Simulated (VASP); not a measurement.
# ScZn (Pm-3m) in VASP: single point with PBEsol

Aim: the single point of ScZn with PBEsol.

All numbers are computed with VASP 6.6.1; they aren't measurements. Logs are shortened: lines on timing, memory, paths and dates and some standing lists are left out, and cuts for length are marked.

## (1) The cell of the first run

The structure is cubic, space group Pm-3m (No. 221). Conventional cell: a = 3.350 Å, b = 3.350 Å, c = 3.350 Å, α = 90.00°, β = 90.00°, γ = 90.00°. Sc (site symmetry m-3m) has 8 Zn at 2.90 Å and 6 Sc at 3.35 Å within 3.8 Å. Zn (site symmetry m-3m) has 8 Sc at 2.90 Å and 6 Zn at 3.35 Å within 3.8 Å.

## (2) Single point, PBEsol

The input, INCAR:

```
PREC = Accurate
ENCUT = 500
EDIFF = 1E-6
ISMEAR = 0
SIGMA = 0.1
LREAL = False
LASPH = True
NELM = 120
ALGO = Normal
ISIF = 2
LWAVE = False
LCHARG = False
GGA = PS
NBANDS = 18
GGA_COMPAT = False
```

The input, KPOINTS:

```
regular mesh
0
Gamma
  7 7 7
```

The input, POSCAR:

```
ScZn
1.0
    3.3500000000      0.0000000000      0.0000000000
    0.0000000000      3.3500000000      0.0000000000
    0.0000000000      0.0000000000      3.3500000000
Sc Zn
1 1
Direct
    0.0000000000      0.0000000000      0.0000000000
    0.5000000000      0.5000000000      0.5000000000
```

Potentials or basis: VASP PAW PBE potentials, release 64 (Sc_sv, Zn).

Launch:

```console
cat potpaw_PBE.64/Sc_sv/POTCAR potpaw_PBE.64/Zn/POTCAR > POTCAR
mpirun -np 1 vasp_std > vasp.out
```

OUTCAR:

```text
PREC = Accurate
   ENCUT = 500
   EDIFF = 1E-6
   ISMEAR = 0
   LREAL = False
   LASPH = True
   NELM = 120
   ISIF = 2
   GGA = PS

 ion  position               nearest neighbor table
   1  0.000  0.000  0.000-   2 2.90   2 2.90   2 2.90   2 2.90   2 2.90   2 2.90   2 2.90   2 2.90

   2  0.500  0.500  0.500-   1 2.90   1 2.90   1 2.90   1 2.90   1 2.90   1 2.90   1 2.90   1 2.90

  LATTYP: Found a simple cubic cell.
 ALAT       =     3.3500000000

  Lattice vectors:

 A1 = (   3.3500000000,   0.0000000000,   0.0000000000)
 A2 = (   0.0000000000,   3.3500000000,   0.0000000000)
 A3 = (   0.0000000000,   0.0000000000,   3.3500000000)

Analysis of symmetry for initial positions (statically):
=====================================================================
 Subroutine PRICEL returns:
 Original cell was already a primitive cell.

 Routine SETGRP: Setting up the symmetry group for a
 simple cubic supercell.

 Subroutine GETGRP returns: Found 48 space group operations
 (whereof 48 operations were pure point group operations)
 out of a pool of 48 trial point group operations.

The static configuration has the point symmetry O_h .

Analysis of symmetry for dynamics (positions and initial velocities):
=====================================================================
 Subroutine PRICEL returns:
 Original cell was already a primitive cell.

 Routine SETGRP: Setting up the symmetry group for a
 simple cubic supercell.

 Subroutine GETGRP returns: Found 48 space group operations
 (whereof 48 operations were pure point group operations)
 out of a pool of 48 trial point group operations.

The dynamic configuration has the point symmetry O_h .

 Subroutine INISYM returns: Found 48 space group operations
 (whereof 48 operations are pure point group operations),
 and found     1 'primitive' translations

----------------------------------------------------------------------------------------

                                     Primitive cell

  volume of cell :      37.5954

  direct lattice vectors                    reciprocal lattice vectors
     3.350000000  0.000000000  0.000000000     0.298507463  0.000000000  0.000000000
     0.000000000  3.350000000  0.000000000     0.000000000  0.298507463  0.000000000
     0.000000000  0.000000000  3.350000000     0.000000000  0.000000000  0.298507463

  length of vectors
     3.350000000  3.350000000  3.350000000     0.298507463  0.298507463  0.298507463

  position of ions in fractional coordinates (direct lattice)
     0.000000000  0.000000000  0.000000000
     0.500000000  0.500000000  0.500000000

  ion indices of the primitive-cell ions
   primitive index   ion index
                 1           1
                 2           2

----------------------------------------------------------------------------------------

 KPOINTS: regular mesh

Automatic generation of k-mesh.
 Grid dimensions read from file:
 generate k-points for:    7    7    7

 Generating k-lattice:

  Cartesian coordinates                     Fractional coordinates (reciprocal lattice)
     0.042643923  0.000000000  0.000000000     0.142857143  0.000000000  0.000000000
     0.000000000  0.042643923  0.000000000     0.000000000  0.142857143  0.000000000
     0.000000000  0.000000000  0.042643923     0.000000000  0.000000000  0.142857143

  Length of vectors
     0.042643923  0.042643923  0.042643923

  Shift w.r.t. Gamma in fractional coordinates (k-lattice)
     0.000000000  0.000000000  0.000000000

 Subroutine IBZKPT returns following result:
 ===========================================

 Found     20 irreducible k-points:

 Following reciprocal coordinates:
            Coordinates               Weight
  0.000000  0.000000  0.000000      1.000000
  0.142857  0.000000  0.000000      6.000000
  0.285714  0.000000  0.000000      6.000000
  0.428571  0.000000  0.000000      6.000000
  0.142857  0.142857  0.000000     12.000000
  0.285714  0.142857  0.000000     24.000000
[... 12 lines left out ...]
  0.428571  0.428571  0.285714     24.000000
  0.428571  0.428571  0.428571      8.000000
   k-points           NKPTS =     20   k-points in BZ     NKDIM =     20   number of bands    NBANDS=     18
   number of dos      NEDOS =    301   number of ions     NIONS =      2
   total plane-waves  NPLWV =  13824
   dimension x,y,z NGX =    24 NGY =   24 NGZ =   24
   dimension x,y,z NGXF=    48 NGYF=   48 NGZF=   48
   ions per type =               1   1
   NGX,Y,Z   is equivalent  to a cutoff of  11.91, 11.91, 11.91 a.u.
   NGXF,Y,Z  is equivalent  to a cutoff of  23.82, 23.82, 23.82 a.u.
 SYSTEM =  unknown system
   PREC   = accura    normal or accurate (medium, high low for compatibility)
   ISTART =      0    job   : 0-new  1-cont  2-samecut
   ICHARG =      2    charge: 1-file 2-atom 10-const
   ISPIN  =      1    spin polarized calculation?
   LNONCOLLINEAR =      F non collinear calculations
   LSORBIT =      F    spin-orbit coupling
   LASPH  =      T    aspherical Exc in radial PAW
   ENCUT  =  500.0 eV  36.75 Ry    6.06 a.u.   6.11  6.11  6.11*2*pi/ulx,y,z
   NELM   =    120;   NELMIN=  2; NELMDL= -5     # of ELM steps
   EDIFF  = 0.1E-05   stopping-criterion for ELM
   LREAL  =      F    real-space projection
   EDIFFG = 0.1E-04   stopping-criterion for IOM
   NSW    =      0    number of steps for IOM
   IBRION =     -1    ionic relax: 0-MD 1-quasi-New 2-CG
   NFREE  =      0    steps in history (QN), initial steepest desc. (CG)
   ISIF   =      2    stress and relaxation
   ISYM   =      2    0-nonsym 1-usesym 2-fastsym
   POTIM  = 0.5000    time-step for ionic-motion
   TEBEG  =    0.0;   TEEND  =   0.0 temperature during run
   PSTRESS=    0.0 pullay stress
   NELECT =      23.0000    total number of electrons
   NUPDOWN=      -1.0000    fix difference up-down
   EMIN   =  10.00;   EMAX   =-10.00  energy-range for DOS
   EFERMI =   0.00;   METHOD = LEGACY
   ISMEAR =     0;   SIGMA  =   0.10  broadening in eV -4-tet -1-fermi 0-gaus
   EFERMI_NEDOS =   21; number of points for ismear=-14 and -15
   IALGO  =     38    algorithm
   IMIX   =      4    mixing-type and parameters
     AMIX     =   0.40;   BMIX     =  1.00
     AMIX_MAG =   1.60;   BMIX_MAG =  1.00
  volume/ion in A,a.u.               =      18.80       126.85
  Fermi-wavevector in a.u.,A,eV,Ry     =   1.389758  2.626263 26.278678  1.931428
  Thomas-Fermi vector in A             =   2.513758
   LORBIT       =      0    0 simple, 1 ext, 2 COOP (PROOUT), +10 PAW based schemes
   GGA     = PS    functional components
   LHFCALC =     F    Hartree Fock is set to
   AEXX    =    0.0000 exact exchange contribution
   IVDW    =     0    specifies the selected vdW correction
   LEPSILON=     F    determine dielectric tensor
   LRPA    =     F    only Hartree local field effects (RPA)
 non-spin polarized calculation
 Gauss-broadening in eV      SIGMA  =   0.10
  energy-cutoff  :      500.00
  volume of cell :       37.60
 maximum number of plane-waves:       969
   NGX = 13   NGY = 13   NGZ = 13

 number of electron      22.9999980 magnetization

 Free energy of the ion-electron system (eV)
  ---------------------------------------------------
  ext. energy  EPLUGINS =         0.00000000
  ---------------------------------------------------
  free energy    TOTEN  =        -8.95504772 eV

  energy without entropy =       -8.94527981  energy(sigma->0) =       -8.95016377

 E-fermi :   3.5141     XC(G=0): -10.9294

 val. band max:        3.5048973751   @ k =   0.1429   0.1429   0.0000
 cond. band min:       3.5734092916   @ k =   0.1429   0.1429   0.1429
 fundamental gap:      0.0685119165
 Fermi energy:         3.5140630567

 k-point     1 :       0.0000    0.0000    0.0000
  band No.  band energies     occupation
      1     -45.9410      2.00000
      2     -24.5768      2.00000
      3     -24.5768      2.00000
      4     -24.5768      2.00000
      5      -4.0906      2.00000
      6      -3.6002      2.00000
[... 10 lines left out ...]
     17       8.9219      0.00000
     18       8.9219      0.00000

 k-point     2 :       0.1429    0.0000    0.0000
  band No.  band energies     occupation
      1     -45.9381      2.00000
      2     -24.6112      2.00000
      3     -24.5739      2.00000
      4     -24.5739      2.00000
      5      -3.7984      2.00000
      6      -3.5837      2.00000
[... 10 lines left out ...]
     17       9.7078      0.00000
     18       9.7078      0.00000

 k-point     3 :       0.2857    0.0000    0.0000
  band No.  band energies     occupation
      1     -45.9316      2.00000
      2     -24.6877      2.00000
      3     -24.5675      2.00000
      4     -24.5675      2.00000
      5      -3.5465      2.00000
      6      -3.5158      2.00000
[... 10 lines left out ...]
     17      11.3101      0.00000
     18      11.3101      0.00000

 k-point     4 :       0.4286    0.0000    0.0000
  band No.  band energies     occupation
      1     -45.9263      2.00000
      2     -24.7483      2.00000
      3     -24.5623      2.00000
      4     -24.5623      2.00000
      5      -3.5164      2.00000
      6      -3.4456      2.00000
[... 291 lines left out ...]
      4     -24.6533      2.00000
      5      -3.5256      2.00000
      6      -3.4631      2.00000
[... 10 lines left out ...]
     17       8.0579      0.00000
     18      10.5193      0.00000

 k-point    19 :       0.4286    0.4286    0.2857
  band No.  band energies     occupation
      1     -45.9033      2.00000
      2     -24.7112      2.00000
      3     -24.7104      2.00000
      4     -24.6483      2.00000
      5      -3.5469      2.00000
      6      -3.4735      2.00000
[... 10 lines left out ...]
     17       7.8723      0.00000
     18       9.8191      0.00000

 k-point    20 :       0.4286    0.4286    0.4286
  band No.  band energies     occupation
      1     -45.8984      2.00000
      2     -24.7043      2.00000
      3     -24.7035      2.00000
      4     -24.7035      2.00000
      5      -3.5186      2.00000
      6      -3.5018      2.00000
[... 10 lines left out ...]
     17       8.8593      0.00000
     18       8.8593      0.00000

------------------------ aborting loop because EDIFF is reached ----------------------------------------

  FORCE on cell =-STRESS in cart. coord.  units (eV):
  Direction    XX          YY          ZZ          XY          YZ          ZX
  --------------------------------------------------------------------------------------
  -------------------------------------------------------------------------------------
  Total       -0.7569808     -0.7569808     -0.7569808      0.0000000     -0.0000000      0.0000000
  in kB      -32.2597511    -32.2597511    -32.2597511      0.0000000     -0.0000000      0.0000000
  external PRESSURE =     -32.2597511 kB  Pullay stress =       0.0000000 kB

 VOLUME and BASIS-vectors are now :
 -----------------------------------------------------------------------------
  energy-cutoff  :      500.00
  volume of cell :       37.60
      direct lattice vectors                 reciprocal lattice vectors
     3.350000000  0.000000000  0.000000000     0.298507463  0.000000000  0.000000000
     0.000000000  3.350000000  0.000000000     0.000000000  0.298507463  0.000000000
     0.000000000  0.000000000  3.350000000     0.000000000  0.000000000  0.298507463

 POSITION                                       TOTAL-FORCE (eV/Angst)
 -----------------------------------------------------------------------------------
      0.00000      0.00000      0.00000         0.000000      0.000000      0.000000
      1.67500      1.67500      1.67500         0.000000      0.000000      0.000000
 -----------------------------------------------------------------------------------
    total drift:                                0.000000      0.000000     -0.000000

  FREE ENERGIE OF THE ION-ELECTRON SYSTEM (eV)
  ---------------------------------------------------
  free  energy   TOTEN  =        -8.9550477224 eV

  energy  without entropy=       -8.9452798101  energy(sigma->0) =       -8.95016377
```

It took 20 s on 1 thread of Intel Xeon 8481C, shared host; peak memory 0.14 GiB.

What came out:

```
Free energy            : -8.9550 eV
Pressure               : -3.2 GPa
Band gap on the k mesh : zero (an odd number of electrons rules out a gap without spin polarisation)
```

Levels at points of the mesh, in eV from the Fermi level:
```tsv
k point	band 9	band 10	band 11	band 12	band 13	band 14
(0.00, 0.00, 0.00)	-6.82	-6.82	0.09	0.09	2.91	2.91
```

Caveat: the cell stands under tension; the PAW data sets were made with another functional, which shifts forces and pressure a little.

The gap in the log of VASP goes by the Fermi energy; the results here count the filled bands.